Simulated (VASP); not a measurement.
**ScFeGe with r2SCAN + rVV10: from relaxation to properties**

How well does r2SCAN + rVV10 reproduce what experiment finds for ScFeGe? The cell is relaxed first, and properties follow on it. The steps: relaxing cell and atoms (r2SCAN + rVV10), second relaxation, single point with fields (r2SCAN + rVV10), band structure (r2SCAN + rVV10), total and projected DOS (r2SCAN + rVV10) and optical spectrum (r2SCAN + rVV10). The start is a computed cell from the Materials Project.

Method: r2SCAN with rVV10, spin-polarised from a ferromagnetic start; plane waves and PAW (Sc_sv, Fe, Ge_d), in VASP 6.6.1.

The experiments to compare with:

For ScFeGe, hexagonal Fe2P-type (crushed floating-zone single crystal), “Helical magnetic order and Fermi surface nesting in non-centrosymmetric ScFeGe” (2020, arxiv:2009.14387) gives, by powder X-ray diffraction, Rietveld: lattice constant a 6.541 ± 0.0004 Å [crushed single crystal; measurement temperature not stated; lattice constants vary with …]; lattice constant c 3.8905 ± 0.0003 Å [crushed single crystal; measurement temperature not stated; lattice constants vary with …].

Report form: the programs' logs are mostly left out.

## 1. The starting structure

Before any relaxation, the start is as follows. The structure is hexagonal, space group P-62m (No. 189). The conventional cell has a = 6.585 Å, b = 6.585 Å, c = 3.952 Å, α = 90.00°, β = 90.00°, γ = 120.00°. Sc has 5 Ge at 2.74 to 2.80 Å and 6 Fe at 3.06 to 3.09 Å nearest. Fe has 4 Ge at 2.49 to 2.61 Å and 2 Fe at 2.62 Å and 6 Sc at 3.06 to 3.09 Å nearest. Ge has 6 Fe at 2.49 Å and 3 Sc at 2.74 Å nearest. Ge has 3 Fe at 2.61 Å and 6 Sc at 2.80 Å nearest. Farther neighbours are not listed.

Coordinates:

```xyz
9
Lattice="6.5852 0.0000 0.0000 -3.2926 5.7030 0.0000 0.0000 0.0000 3.9517" Properties=species:S:1:pos:R:3 pbc="T T T"
Sc    3.8456    0.0000    1.9758
Sc    1.3698    2.3726    1.9758
Sc   -1.9228    3.3303    1.9758
Fe    1.5112    0.0000    0.0000
Fe    2.5370    4.3942    0.0000
Fe   -0.7556    1.3088    0.0000
Ge    0.0000    0.0000    1.9758
Ge    0.0000    3.8020    0.0000
Ge    3.2926    1.9010    0.0000
```

## 2. Relaxing cell and atoms (r2SCAN + rVV10)

The start need not lie at this functional's minimum. ISIF = 3 frees volume, shape and positions, and EDIFFG sets the threshold on forces and stress at which the search stops. r2SCAN adds the kinetic-energy density, costs more than a GGA and is run with LASPH. LUSE_VDW switches on a nonlocal correlation term for dispersion.

INCAR reads:

```
SYSTEM = ScFeGe
PREC = Accurate
ENCUT = 410
EDIFF = 1E-06
NELM = 100
ISMEAR = 1
SIGMA = 0.2
LREAL = .FALSE.
ALGO = Normal
METAGGA = R2SCAN
LUSE_VDW = .TRUE.
IVDW_NL = 2
BPARAM = 11.95
CPARAM = 0.0093
LASPH = .TRUE.
NBANDS = 71
ISPIN = 2
MAGMOM = 0 0 0 3 3 3 0 0 0
LMAXMIX = 4
LORBIT = 11
LWAVE = .FALSE.
LCHARG = .FALSE.
KPAR = 8
IBRION = 2
NSW = 60
ISIF = 3
EDIFFG = -0.01
```

POSCAR reads:

```
ScFeGe
1.0
    6.5852007981      0.0000000000      0.0000000000
   -3.2926003991      5.7029511802      0.0000000000
    0.0000000000      0.0000000000      3.9516743300
Sc Fe Ge
3 3 3
Direct
    0.5839691600      0.0000000000      0.5000000000
    0.4160308400      0.4160308400      0.5000000000
    0.0000000000      0.5839691600      0.5000000000
    0.2294909900      0.0000000000      0.0000000000
    0.7705090100      0.7705090100      0.0000000000
    0.0000000000      0.2294909900      0.0000000000
    0.0000000000      0.0000000000      0.5000000000
    0.3333333300      0.6666666700      0.0000000000
    0.6666666700      0.3333333300      0.0000000000
```

KPOINTS reads:

```
Automatic mesh
0
Gamma
4 4 6
0 0 0
```

PAW data sets: Sc_sv, Fe and Ge_d (PBE family, release 64).

Command:

```bash
$ mpirun -np 8 vasp_std
```

It took 39 min on 8 MPI ranks of AMD EPYC 7R43, shared host; peak memory 5.3 GiB; 5.2 h of CPU time.

The magnetic state follows from one typed start and may not be the lowest. Experiment finds antiferromagnetic order in this phase (below 36 K, arxiv:2009.14387), so this ferromagnetic run describes another state. The k-mesh is coarse for a metal. SCAN-type functionals tend to overstate the moments of itinerant magnets. The PAW data sets were made with PBE, which is usual practice but a small mismatch for other functionals. The run keeps the 12 symmetry operations of its start, so it cannot find a distortion of lower symmetry.

Step by step:

```tsv
step	energy less that of the first step (eV)	largest force (eV/Å)	pressure (GPa)	volume (Å³)
1	0.0000	0.0222	-1.38	148.41
2	-0.0054	0.0928	0.94	145.38
3	-0.0086	0.0620	0.06	146.50
4	-0.0086	0.0611	-0.01	146.54
5	-0.0092	0.0405	0.00	146.50
6	-0.0098	0.0177	0.00	146.44
7	-0.0098	0.0183	-0.01	146.43
8	-0.0099	0.0141	0.08	146.39
9	-0.0099	0.0125	0.06	146.38
10	-0.0099	0.0101	0.10	146.35
11	-0.0099	0.0096	-0.02	146.39
```

```tsv
conventional cell, symmetrised	before	after	change
a (Å)	6.585	6.572	-0.2 %
b (Å)	6.585	6.572	-0.2 %
c (Å)	3.952	3.914	-1.0 %
volume (Å³/atom)	16.49	16.27	-1.4 %
```

Final coordinates:

```
Sc Fe Ge
1.0
     6.57172    0.00000    0.00000
    -3.28586    5.69128    0.00000
     0.00000    0.00000    3.91408
Sc Fe Ge
3 3 3
Direct
  0.58373 0.00000 0.50000
  0.41627 0.41627 0.50000
  0.00000 0.58373 0.50000
  0.23096 0.00000 0.00000
  0.76904 0.76904 0.00000
  0.00000 0.23096 0.00000
  0.00000 0.00000 0.50000
  0.33333 0.66667 0.00000
  0.66667 0.33333 0.00000
```

Numbers from this step:

* electrons: 99
* bands: 71
* irreducible k-points: 16
* symmetry operations: 12
* free energy (TOTEN): -121.5397 eV
* energy at zero smearing: -121.5424 eV
* Fermi energy: 5.990 eV
* pressure: -0.01832 GPa
* moment of the cell, from the last line of the log: 8.012 μB
* metallic: yes
* SCF cycles over all ionic steps: 95

Spin moment in the PAW sphere by atom:

```tsv
atom	spin moment in the PAW sphere (μB)
Sc1	-0.14
Sc2	-0.14
Sc3	-0.14
Fe4	2.91
Fe5	2.91
Fe6	2.91
Ge7	0.00
Ge8	0.01
Ge9	0.01
```

It ends with a largest force of 0.010 eV/Å and a pressure of -0.02 GPa.

## 3. Second relaxation

The basis stayed that of the start cell while the cell moved. A rerun from the cell reached resets it; the error of the finite cutoff stays.

INCAR is that of step 2.

POSCAR reads:

```
ScFeGe
1.0
    6.5717210069      0.0000000000      0.0000000000
   -3.2858605035      5.6912773386      0.0000000000
    0.0000000000      0.0000000000      3.9140830143
Sc Fe Ge
3 3 3
Direct
    0.5837260714      0.0000000000      0.5000000000
    0.4162739286      0.4162739286      0.5000000000
    0.0000000000      0.5837260714      0.5000000000
    0.2309640018      0.0000000000      0.0000000000
    0.7690359982      0.7690359982      0.0000000000
    0.0000000000      0.2309640018      0.0000000000
    0.0000000000      0.0000000000      0.5000000000
    0.3333333300      0.6666666700      0.0000000000
    0.6666666700      0.3333333300      0.0000000000
```

KPOINTS is that of step 2.

Command:

```bash
$ mpirun -np 8 vasp_std
```

It took 9 min on 8 MPI ranks; peak memory 5.2 GiB.

Little changed from the start: no atom moved by 0.005 Å and no cell edge by 0.1 %.

Numbers from this step:

- free energy (TOTEN): -121.5348 eV
- energy at zero smearing: -121.5375 eV
- Fermi energy: 5.986 eV
- pressure: -0.02368 GPa
- moment of the cell, from the last line of the log: 8.014 μB
- SCF cycles over all ionic steps: 28

It ends with a largest force of 0.004 eV/Å and a pressure of -0.02 GPa. The volume moved by only 0.04 %, so the volume is settled.

## 4. Single point with fields (r2SCAN + rVV10)

A single point on the relaxed cell gives a clean self-consistent state, with density, ELF and potential written out.

Edit INCAR of step 3 so:

```diff
@@ -21,7 +21,5 @@
 LWAVE = .FALSE.
-LCHARG = .FALSE.
-KPAR = 8
-IBRION = 2
-NSW = 60
-ISIF = 3
-EDIFFG = -0.01
+LCHARG = .TRUE.
+ISIF = 2
+LELF = .TRUE.
+LVHAR = .TRUE.
```

POSCAR reads:

```
ScFeGe
1.0
    6.5720761672      0.0000000000      0.0000000000
   -3.2860380837      5.6915849165      0.0000000000
    0.0000000000      0.0000000000      3.9151944756
Sc Fe Ge
3 3 3
Direct
    0.5837777010      0.0000000000      0.5000000000
    0.4162222990      0.4162222990      0.5000000000
    0.0000000000      0.5837777010      0.5000000000
    0.2310379919      0.0000000000      0.0000000000
    0.7689620081      0.7689620081      0.0000000000
    0.0000000000      0.2310379919      0.0000000000
    0.0000000000      0.0000000000      0.5000000000
    0.3333333300      0.6666666700      0.0000000000
    0.6666666700      0.3333333300      0.0000000000
```

KPOINTS is that of step 3.

Command:

```bash
$ mpirun -np 8 vasp_std
```

Elapsed: 10 min, on 8 MPI ranks; peak memory 1.6 GiB.

With spin, VASP writes an ELF for each channel.

Numbers from this step:

* SCF cycles: 21
* bands: 72
* free energy (TOTEN): -121.5350 eV
* energy at zero smearing: -121.5376 eV
* pressure: -0.02110 GPa

Valence electrons inside each PAW sphere by angular momentum. Sphere charges, by row:

```tsv
atom	s (e)	p (e)	d (e)	tot (e)
Sc1	2.185	6.165	1.061	9.411
Sc2	2.185	6.165	1.061	9.411
Sc3	2.185	6.165	1.061	9.411
Fe4	0.418	0.503	6.11	7.03
Fe5	0.418	0.503	6.11	7.03
Fe6	0.418	0.503	6.11	7.03
Ge7	1.095	1.438	10.07	12.6
Ge8	1.101	1.455	10.01	12.56
Ge9	1.101	1.455	10.01	12.56
```

Spin density in the ac plane at fractional y = 0.000, with atoms of Sc and Fe and Ge within 0.2 Å of it.

Ten even steps from '_' (-0.1 e/Å³) to '@' (4.0 e/Å³), each cell a mean:
```
____..++##==________________________
______..::..________________________
____________________________________
____________________________________
____________________________________
____________________________________
____________________________________
____________________________________
______::==::________________________
____..**@@**..______________________
```
Columns run along a (6.6 Å), rows up along c (3.9 Å). Atoms in or near the plane, at fractional coordinates: Sc at (0.58, 0.50), Fe at (0.23, 0.00), Ge at (0.00, 0.50).

ELF of up spins in the ac plane at fractional y = 0.000, with atoms of Sc and Fe and Ge within 0.2 Å of it. It is the smooth field of the valence electrons, not physical close to the nuclei.

Values, 6 rows by 16 columns, each cell a mean:
```
0.31 0.22 0.14 0.05 0.06 0.17 0.24 0.27 0.18 0.11 0.11 0.17 0.25 0.27 0.28 0.31
0.43 0.44 0.36 0.26 0.23 0.26 0.22 0.13 0.26 0.37 0.29 0.12 0.23 0.45 0.48 0.44
0.19 0.33 0.51 0.52 0.35 0.20 0.08 0.40 0.75 0.83 0.78 0.44 0.20 0.51 0.46 0.21
0.24 0.39 0.50 0.46 0.32 0.23 0.10 0.30 0.67 0.77 0.70 0.35 0.20 0.51 0.48 0.29
0.43 0.38 0.28 0.19 0.19 0.24 0.26 0.16 0.14 0.18 0.14 0.10 0.24 0.39 0.43 0.43
0.26 0.19 0.11 0.02 0.02 0.14 0.23 0.29 0.23 0.15 0.15 0.20 0.24 0.25 0.24 0.26
```
Columns run along a (6.6 Å), rows up along c (3.9 Å). Atoms in or near the plane, at fractional coordinates: Sc at (0.58, 0.50), Fe at (0.23, 0.00), Ge at (0.00, 0.50).

ELF of down spins in the ac plane at fractional y = 0.000, with atoms of Sc and Fe and Ge within 0.2 Å of it. It is the smooth field of the valence electrons, not physical close to the nuclei.

Ten even steps from '_' (0.00) to '@' (0.85), each cell a mean:
```
**--__________..--::::::++####**++**
**++::______..::::..____::**####****
**++==::..::--::..::----..--**##****
::==++++++++==..--##%%%%++..==**++--
::::++******==..++@@@@@@##::--++==..
..--++******==..==%%@@@@##::--++==::
++++++==------..::++##**--::++****++
****--..____..::..__......==######**
**==..________::--::....==######****
**--__________..----::--++####**++**
```
Columns run along a (6.6 Å), rows up along c (3.9 Å). Atoms in or near the plane, at fractional coordinates: Sc at (0.58, 0.50), Fe at (0.23, 0.00), Ge at (0.00, 0.50).

In this run the pressure is -0.02 GPa, small enough to go on.

## 5. Band structure (r2SCAN + rVV10)

The mesh alone shows little of the dispersion and can miss band extrema, so KPOINTS_OPT adds a path through the symmetry points after the self-consistent cycle.

INCAR reads:

```
SYSTEM = ScFeGe
PREC = Accurate
ENCUT = 410
EDIFF = 1E-06
NELM = 100
ISMEAR = 1
SIGMA = 0.2
LREAL = .FALSE.
ALGO = Normal
METAGGA = R2SCAN
LUSE_VDW = .TRUE.
IVDW_NL = 2
BPARAM = 11.95
CPARAM = 0.0093
LASPH = .TRUE.
NBANDS = 83
ISPIN = 2
MAGMOM = -0.138 -0.138 -0.138 2.915 2.915 2.915 0.002 0.006 0.006
LMAXMIX = 4
LORBIT = 11
LWAVE = .FALSE.
LCHARG = .FALSE.
KPAR = 8
```

POSCAR is that of step 4.

KPOINTS is that of step 4.

KPOINTS_OPT reads:

```
Line mode
12
Line-mode
Reciprocal
  0.00000000   0.00000000   0.00000000 GAMMA
  0.50000000   0.00000000   0.00000000 M

  0.50000000   0.00000000   0.00000000 M
  0.33333333   0.33333333   0.00000000 K

  0.33333333   0.33333333   0.00000000 K
  0.00000000   0.00000000   0.00000000 GAMMA

  0.00000000   0.00000000   0.00000000 GAMMA
  0.00000000   0.00000000   0.50000000 A

  0.00000000   0.00000000   0.50000000 A
  0.50000000   0.00000000   0.50000000 L

  0.50000000   0.00000000   0.50000000 L
  0.33333333   0.33333333   0.50000000 H

  0.33333333   0.33333333   0.50000000 H
  0.00000000   0.00000000   0.50000000 A

  0.50000000   0.00000000   0.50000000 L
  0.50000000   0.00000000   0.00000000 M

  0.33333333   0.33333333   0.00000000 K
  0.33333333   0.33333333   0.50000000 H
```

Command:

```bash
$ mpirun -np 8 vasp_std
```

Wall time 24 min (8 MPI ranks); peak memory 5.2 GiB; 3.3 h of CPU time.

Spin-orbit coupling is off here; it would split degenerate levels.

This step gave:

- bands: 83
- pressure: -0.02461 GPa

Spin up. Electronic bands along the path, in eV, zero at the Fermi level; # counts the bands kept:

```tsv
point	#23	#24	#25	#26	#27	#28	#29	#30
Γ	-0.63	0.13	0.63	0.63	1.36	1.36	1.50	1.50
0.45 of the way	-0.62	-0.34	0.32	0.41	0.67	1.27	1.34	1.77
M	-0.47	-0.22	-0.04	0.00	0.56	0.76	1.21	2.44
0.45 of the way	-0.50	-0.13	-0.04	0.03	0.57	0.72	1.13	2.49
K	-0.11	-0.10	-0.10	0.41	0.53	0.53	0.99	2.58
0.55 of the way	-0.63	-0.51	0.35	0.36	0.54	1.24	1.30	1.86
Γ	-0.63	0.13	0.63	0.63	1.36	1.36	1.50	1.50
0.45 of the way	-1.32	-0.59	-0.16	-0.16	1.28	1.28	1.78	1.99
A	-1.76	-1.76	-1.39	-1.39	1.63	1.63	1.69	1.69
0.45 of the way	-1.84	-1.55	-1.20	-0.86	1.60	1.63	1.74	1.81
L	-1.64	-1.51	-1.23	-0.51	1.54	1.65	1.84	2.07
0.55 of the way	-1.67	-1.66	-1.63	-0.20	1.66	1.72	1.83	2.08
H	-1.81	-1.72	-1.72	-0.04	1.76	1.80	1.80	2.10
0.55 of the way	-1.85	-1.55	-1.16	-0.74	1.63	1.66	1.74	1.78
A	-1.76	-1.76	-1.39	-1.39	1.63	1.63	1.69	1.69
jump to L	-1.64	-1.51	-1.23	-0.51	1.54	1.65	1.84	2.07
0.45 of the way	-1.37	-1.04	-0.54	-0.27	1.06	1.64	1.73	1.96
M	-0.47	-0.22	-0.04	0.00	0.56	0.76	1.21	2.44
jump to K	-0.11	-0.10	-0.10	0.41	0.53	0.53	0.99	2.58
0.45 of the way	-1.59	-0.46	-0.46	0.25	1.17	1.17	1.48	2.09
H	-1.81	-1.72	-1.72	-0.04	1.76	1.80	1.80	2.10
```

Of the projections kept (Sc, Fe, Ge), the largest for each band there; the rest of the weight can lie on other orbitals:

```tsv
point	#23	#24	#25	#26	#27	#28	#29	#30
Γ	Ge 0.58	Sc 0.77	Sc 0.54	Sc 0.54	Sc 0.82	Sc 0.82	Sc 0.80	Sc 0.80
M	Sc 0.42	Fe 0.46	Fe 0.42	Fe 0.41	Sc 0.72	Sc 0.75	Sc 0.79	Sc 0.91
K	Fe 0.42	Fe 0.41	Fe 0.41	Fe 0.39	Sc 0.79	Sc 0.79	Sc 0.69	Sc 0.93
Γ	Ge 0.58	Sc 0.77	Sc 0.54	Sc 0.54	Sc 0.82	Sc 0.82	Sc 0.80	Sc 0.80
A	Fe 0.42	Fe 0.42	Fe 0.59	Fe 0.59	Sc 0.69	Sc 0.69	Sc 0.77	Sc 0.76
L	Fe 0.55	Fe 0.44	Sc 0.40	Fe 0.51	Sc 0.77	Sc 0.58	Sc 0.67	Sc 0.89
```

Spin down. The electronic bands at the labelled points (eV, zero at the Fermi level; # counts the bands kept):

```tsv
point	#14	#15	#16	#17	#18	#19	#20	#21
Γ	-0.63	-0.63	-0.55	-0.41	0.18	0.18	0.30	0.30
0.45 of the way	-0.86	-0.83	-0.60	-0.32	0.20	0.36	0.37	0.52
M	-0.92	-0.89	-0.45	-0.09	0.17	0.24	0.33	0.50
0.45 of the way	-0.90	-0.79	-0.50	-0.32	0.13	0.39	0.44	0.52
K	-0.92	-0.61	-0.61	-0.58	0.08	0.51	0.51	0.63
0.55 of the way	-0.87	-0.75	-0.66	-0.30	0.21	0.40	0.46	0.46
Γ	-0.63	-0.63	-0.55	-0.41	0.18	0.18	0.30	0.30
0.45 of the way	-0.96	-0.96	-0.85	-0.08	0.11	0.11	0.69	0.78
A	-1.13	-1.13	-0.80	0.02	0.02	0.17	0.41	0.41
0.45 of the way	-1.12	-1.11	-0.70	-0.46	-0.15	0.39	0.41	0.51
L	-0.99	-0.91	-0.80	-0.68	-0.50	0.28	0.41	0.44
0.55 of the way	-1.00	-0.92	-0.79	-0.72	-0.52	0.30	0.43	0.44
H	-1.00	-0.80	-0.80	-0.78	-0.55	0.34	0.34	0.43
0.55 of the way	-1.10	-1.06	-0.69	-0.55	-0.20	0.39	0.43	0.53
A	-1.13	-1.13	-0.80	0.02	0.02	0.17	0.41	0.41
jump to L	-0.99	-0.91	-0.80	-0.68	-0.50	0.28	0.41	0.44
0.45 of the way	-1.01	-0.84	-0.69	-0.42	-0.22	0.18	0.38	0.66
M	-0.92	-0.89	-0.45	-0.09	0.17	0.24	0.33	0.50
jump to K	-0.92	-0.61	-0.61	-0.58	0.08	0.51	0.51	0.63
0.45 of the way	-0.91	-0.77	-0.77	-0.66	-0.18	0.41	0.41	0.62
H	-1.00	-0.80	-0.80	-0.78	-0.55	0.34	0.34	0.43
```

Of the projections kept (Sc, Fe, Ge), the largest for each band there; the rest of the weight can lie on other orbitals:

```tsv
point	#14	#15	#16	#17	#18	#19	#20	#21
Γ	Fe 0.85	Fe 0.85	Fe 0.70	Ge 0.58	Fe 0.80	Fe 0.80	Sc 0.51	Sc 0.51
M	Fe 0.85	Fe 0.61	Fe 0.58	Fe 0.65	Fe 0.93	Fe 0.79	Fe 0.70	Sc 0.55
K	Fe 0.72	Fe 0.68	Fe 0.68	Fe 0.64	Fe 0.91	Fe 0.63	Fe 0.63	Sc 0.54
Γ	Fe 0.85	Fe 0.85	Fe 0.70	Ge 0.58	Fe 0.80	Fe 0.80	Sc 0.51	Sc 0.51
A	Fe 0.85	Fe 0.85	Fe 0.82	Fe 0.77	Fe 0.77	Fe 0.67	Fe 0.95	Fe 0.84
L	Fe 0.70	Fe 0.78	Fe 0.77	Fe 0.51	Fe 0.75	Fe 0.85	Fe 0.87	Fe 0.93
```

There is no gap at this level.

## 6. Total and projected DOS (r2SCAN + rVV10)

A density of states needs more k-points than a total energy; ISMEAR = -5 takes tetrahedra, and LORBIT projects the states on the PAW spheres. The mesh is finer than in the run before.

Edit INCAR of step 5 so:

```diff
@@ -5,3 +5,3 @@
 NELM = 100
-ISMEAR = 1
+ISMEAR = -5
 SIGMA = 0.2
@@ -23 +23,2 @@
 KPAR = 8
+NEDOS = 2001
```

POSCAR is that of step 5.

KPOINTS reads:

```
Automatic mesh
0
Gamma
6 6 9
0 0 0
```

Command:

```bash
$ mpirun -np 8 vasp_std
```

Wall time 15 min (8 MPI ranks); peak memory 6.7 GiB.

With tetrahedra the forces and stress of a metal are not exact derivatives of the energy.

Numbers from this step:

```yaml
scf_cycles: 22
irreducible_k_points: 35
free_energy_toten: -121.5509 eV
fermi_energy: 5.974 eV
pressure: -0.08531 GPa
moment_of_the_cell_from_the_last_line_of_the_log: 8.004 μB
dos_at_the_fermi_level: 3.596 states/eV/cell
```

(Continued in part 2 of 2.)

[Lines on the potential files, build, host, timing and source positions are cut from VASP's logs without a mark.]

[Logs are printed without paths, hosts, clocks, repeated set-up lines and the standing remarks that a program may print on its own settings, such as how far it seeks lower states.]

[Hosts, paths, dates, database ids (printed as entryN), source tags and the programs' standing remarks are cut or masked in the printed files.]

[A measured line is paired with the nearest computed mode of its activity, which favours agreement.]

[In band tables of VASP the shares of atoms and orbitals are scaled to a sum of 1 inside the atoms' spheres.]
